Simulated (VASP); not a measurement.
# TiAu (Pm-3m) in VASP: further runs, part 2 of 2

VASP 6.6.1. Earlier steps stand in the parts before.

## Step 3: Single point, PBEsol, collinear spin

Contents of INCAR:

```
  PREC = Accurate
  ENCUT = 520
  EDIFF = 1E-6
  ISMEAR = -1
  SIGMA = 0.05
  LREAL = False
  LASPH = True
  NELM = 150
  ALGO = Normal
  ISIF = 2
  LWAVE = False
  LCHARG = False
  ISPIN = 2
  MAGMOM = 1 0
  LORBIT = 11
  NUPDOWN = 1.0
  LMAXMIX = 4
  GGA = PS
  NBANDS = 22
```

Contents of KPOINTS:

```
regular mesh
0
Gamma
  10 10 10
```

Contents of POSCAR:

```
TiAu
1.0
    3.2540000000      0.0000000000      0.0000000000
    0.0000000000      3.2540000000      0.0000000000
    0.0000000000      0.0000000000      3.2540000000
Ti Au
1 1
Direct
    0.5000000000      0.5000000000      0.5000000000
    0.0000000000      0.0000000000      0.0000000000
```

Potentials or basis: VASP PAW PBE potentials, release 64 (Ti_sv, Au).

Command:

```sh
$ cat potpaw_PBE.64/Ti_sv/POTCAR potpaw_PBE.64/Au/POTCAR > POTCAR
$ mpirun -np 1 vasp_std > vasp.out
```

OUTCAR:

```text
PREC = Accurate
   ENCUT = 520
   EDIFF = 1E-6
   ISMEAR = -1
   LREAL = False
   LASPH = True
   NELM = 150
   ISIF = 2
   ISPIN = 2
   LORBIT = 11
   NUPDOWN = 1.0
   GGA = PS

 ion  position               nearest neighbor table
   1  0.500  0.500  0.500-   2 2.82   2 2.82   2 2.82   2 2.82   2 2.82   2 2.82   2 2.82   2 2.82

   2  0.000  0.000  0.000-   1 2.82   1 2.82   1 2.82   1 2.82   1 2.82   1 2.82   1 2.82   1 2.82

  LATTYP: Found a simple cubic cell.
 ALAT       =     3.2540000000

  Lattice vectors:

 A1 = (   3.2540000000,   0.0000000000,   0.0000000000)
 A2 = (   0.0000000000,   3.2540000000,   0.0000000000)
 A3 = (   0.0000000000,   0.0000000000,   3.2540000000)

Analysis of symmetry for initial positions (statically):
=====================================================================
 Subroutine PRICEL returns:
 Original cell was already a primitive cell.

 Routine SETGRP: Setting up the symmetry group for a
 simple cubic supercell.

 Subroutine GETGRP returns: Found 48 space group operations
 (whereof 48 operations were pure point group operations)
 out of a pool of 48 trial point group operations.

The static configuration has the point symmetry O_h .

Analysis of symmetry for dynamics (positions and initial velocities):
=====================================================================
 Subroutine PRICEL returns:
 Original cell was already a primitive cell.

 Routine SETGRP: Setting up the symmetry group for a
 simple cubic supercell.

 Subroutine GETGRP returns: Found 48 space group operations
 (whereof 48 operations were pure point group operations)
 out of a pool of 48 trial point group operations.

The dynamic configuration has the point symmetry O_h .

Analysis of structural, dynamic, and magnetic symmetry:
=====================================================================
 Subroutine PRICEL returns:
 Original cell was already a primitive cell.

 Routine SETGRP: Setting up the symmetry group for a
 simple cubic supercell.

 Subroutine GETGRP returns: Found 48 space group operations
 (whereof 48 operations were pure point group operations)
 out of a pool of 48 trial point group operations.

The overall configuration has the point symmetry O_h .

 Subroutine INISYM returns: Found 48 space group operations
 (whereof 48 operations are pure point group operations),
 and found     1 'primitive' translations

----------------------------------------------------------------------------------------

                                     Primitive cell

  volume of cell :      34.4550

  direct lattice vectors                    reciprocal lattice vectors
     3.254000000  0.000000000  0.000000000     0.307314075  0.000000000  0.000000000
     0.000000000  3.254000000  0.000000000     0.000000000  0.307314075  0.000000000
     0.000000000  0.000000000  3.254000000     0.000000000  0.000000000  0.307314075

  length of vectors
     3.254000000  3.254000000  3.254000000     0.307314075  0.307314075  0.307314075

  position of ions in fractional coordinates (direct lattice)
     0.500000000  0.500000000  0.500000000
     0.000000000  0.000000000  0.000000000

  ion indices of the primitive-cell ions
   primitive index   ion index
                 1           1
[... 64 lines left out ...]
   PREC   = accura    normal or accurate (medium, high low for compatibility)
   ISTART =      0    job   : 0-new  1-cont  2-samecut
   ICHARG =      2    charge: 1-file 2-atom 10-const
   ISPIN  =      2    spin polarized calculation?
   LNONCOLLINEAR =      F non collinear calculations
   LSORBIT =      F    spin-orbit coupling
   LASPH  =      T    aspherical Exc in radial PAW
   ENCUT  =  520.0 eV  38.22 Ry    6.18 a.u.   6.05  6.05  6.05*2*pi/ulx,y,z
   NELM   =    150;   NELMIN=  2; NELMDL= -5     # of ELM steps
   EDIFF  = 0.1E-05   stopping-criterion for ELM
   LREAL  =      F    real-space projection
   EDIFFG = 0.1E-04   stopping-criterion for IOM
   NSW    =      0    number of steps for IOM
   IBRION =     -1    ionic relax: 0-MD 1-quasi-New 2-CG
   NFREE  =      0    steps in history (QN), initial steepest desc. (CG)
   ISIF   =      2    stress and relaxation
   ISYM   =      2    0-nonsym 1-usesym 2-fastsym
   POTIM  = 0.5000    time-step for ionic-motion
   TEBEG  =    0.0;   TEEND  =   0.0 temperature during run
   PSTRESS=    0.0 pullay stress
   NELECT =      23.0000    total number of electrons
   NUPDOWN=       1.0000    fix difference up-down
   EMIN   =  10.00;   EMAX   =-10.00  energy-range for DOS
   EFERMI =   0.00;   METHOD = LEGACY
   ISMEAR =    -1;   SIGMA  =   0.05  broadening in eV -4-tet -1-fermi 0-gaus
   EFERMI_NEDOS =   21; number of points for ismear=-14 and -15
   IALGO  =     38    algorithm
   IMIX   =      4    mixing-type and parameters
     AMIX     =   0.40;   BMIX     =  1.00
     AMIX_MAG =   1.60;   BMIX_MAG =  1.00
  volume/ion in A,a.u.               =      17.23       116.26
  Fermi-wavevector in a.u.,A,eV,Ry     =   1.430759  2.703743 27.852106  2.047072
  Thomas-Fermi vector in A             =   2.550570
   LORBIT       =     11    0 simple, 1 ext, 2 COOP (PROOUT), +10 PAW based schemes
   GGA     = PS    functional components
   LHFCALC =     F    Hartree Fock is set to
   AEXX    =    0.0000 exact exchange contribution
   IVDW    =     0    specifies the selected vdW correction
   LEPSILON=     F    determine dielectric tensor
   LRPA    =     F    only Hartree local field effects (RPA)
 spin polarized calculation
  energy-cutoff  :      520.00
  volume of cell :       34.46
 maximum number of plane-waves:       952
   NGX = 13   NGY = 13   NGZ = 13

 number of electron      23.0000003 magnetization       1.0000002

 Free energy of the ion-electron system (eV)
  ---------------------------------------------------
  ext. energy  EPLUGINS =         0.00000000
  ---------------------------------------------------
  free energy    TOTEN  =       -12.94041582 eV

  energy without entropy =      -12.91628004  energy(sigma->0) =      -12.92834793

 E-fermi :   9.1486     XC(G=0): -12.2475

 val. band max:        9.1666560268   @ k =   0.5000   0.3000   0.1000
 cond. band min:       9.1512540564   @ k =   0.5000   0.4000   0.1000
 fundamental gap:     -0.0154019704
 Fermi energy:         9.1729036135

 spin component 1

 k-point     1 :       0.0000    0.0000    0.0000
  band No.  band energies     occupation
      1     -48.3370      1.00000
      2     -24.6181      1.00000
      3     -24.6181      1.00000
      4     -24.6181      1.00000
      5       0.3702      1.00000
      6       2.8875      1.00000
[... 589 lines left out ...]
     21      24.0496      0.00000
     22      24.6572      0.00000

 [... further k-points ...]

 spin component 2

 k-point     1 :       0.0000    0.0000    0.0000
  band No.  band energies     occupation
      1     -47.6735      1.00000
      2     -23.9517      1.00000
      3     -23.9517      1.00000
      4     -23.9517      1.00000
      5       0.6088      1.00000
      6       3.0524      1.00000
[... 589 lines left out ...]
     21      24.3496      0.00000
     22      24.9250      0.00000

 [... further k-points ...]

------------------------ aborting loop because EDIFF is reached ----------------------------------------

  FORCE on cell =-STRESS in cart. coord.  units (eV):
  Direction    XX          YY          ZZ          XY          YZ          ZX
  --------------------------------------------------------------------------------------
  -------------------------------------------------------------------------------------
  Total       -0.8381897     -0.8381897     -0.8381897      0.0000000      0.0000000      0.0000000
  in kB      -38.9762676    -38.9762676    -38.9762676      0.0000000      0.0000000      0.0000000
  external PRESSURE =     -38.9762676 kB  Pullay stress =       0.0000000 kB

 VOLUME and BASIS-vectors are now :
 -----------------------------------------------------------------------------
  energy-cutoff  :      520.00
  volume of cell :       34.46
      direct lattice vectors                 reciprocal lattice vectors
     3.254000000  0.000000000  0.000000000     0.307314075  0.000000000  0.000000000
     0.000000000  3.254000000  0.000000000     0.000000000  0.307314075  0.000000000
     0.000000000  0.000000000  3.254000000     0.000000000  0.000000000  0.307314075

 POSITION                                       TOTAL-FORCE (eV/Angst)
 -----------------------------------------------------------------------------------
      1.62700      1.62700      1.62700         0.000000      0.000000      0.000000
      0.00000      0.00000      0.00000         0.000000      0.000000      0.000000
 -----------------------------------------------------------------------------------
    total drift:                                0.000000      0.000000     -0.000000

  FREE ENERGIE OF THE ION-ELECTRON SYSTEM (eV)
  ---------------------------------------------------
  free  energy   TOTEN  =       -12.9404158159 eV

  energy  without entropy=      -12.9162800366  energy(sigma->0) =      -12.92834793

 total charge

# of ion       s       p       d       tot
------------------------------------------
    1        2.184   6.118   1.812  10.115
    2        0.727   0.461   8.600   9.788
--------------------------------------------------
tot          2.911   6.580  10.412  19.903

 magnetization (x)

# of ion       s       p       d       tot
------------------------------------------
    1        0.006   0.018   0.675   0.698
    2       -0.008   0.025   0.072   0.089
--------------------------------------------------
tot         -0.002   0.043   0.746   0.788
```

Wall time 29 s (1 thread of AMD EPYC 9R45 (Zen 5), shared host); peak memory 0.17 GiB.

What came out:

| Quantity | Value |
| --- | --- |
| Free energy | -12.9404 eV |
| Pressure | -3.9 GPa |
| Net moment | 1.00 μB per cell |
| Site moments | Ti +0.70; Au +0.09 μB |
| Valence electrons inside the program's atomic spheres | Ti 10.12; Au 9.79 |

Caveat: the cell stands under tension; the PAW data sets were made with another functional, which shifts forces and pressure a little; spin-orbit coupling is left out, which moves the levels of the heavy elements; the total moment is fixed, so each spin has its own Fermi level and the state may be an excited one.
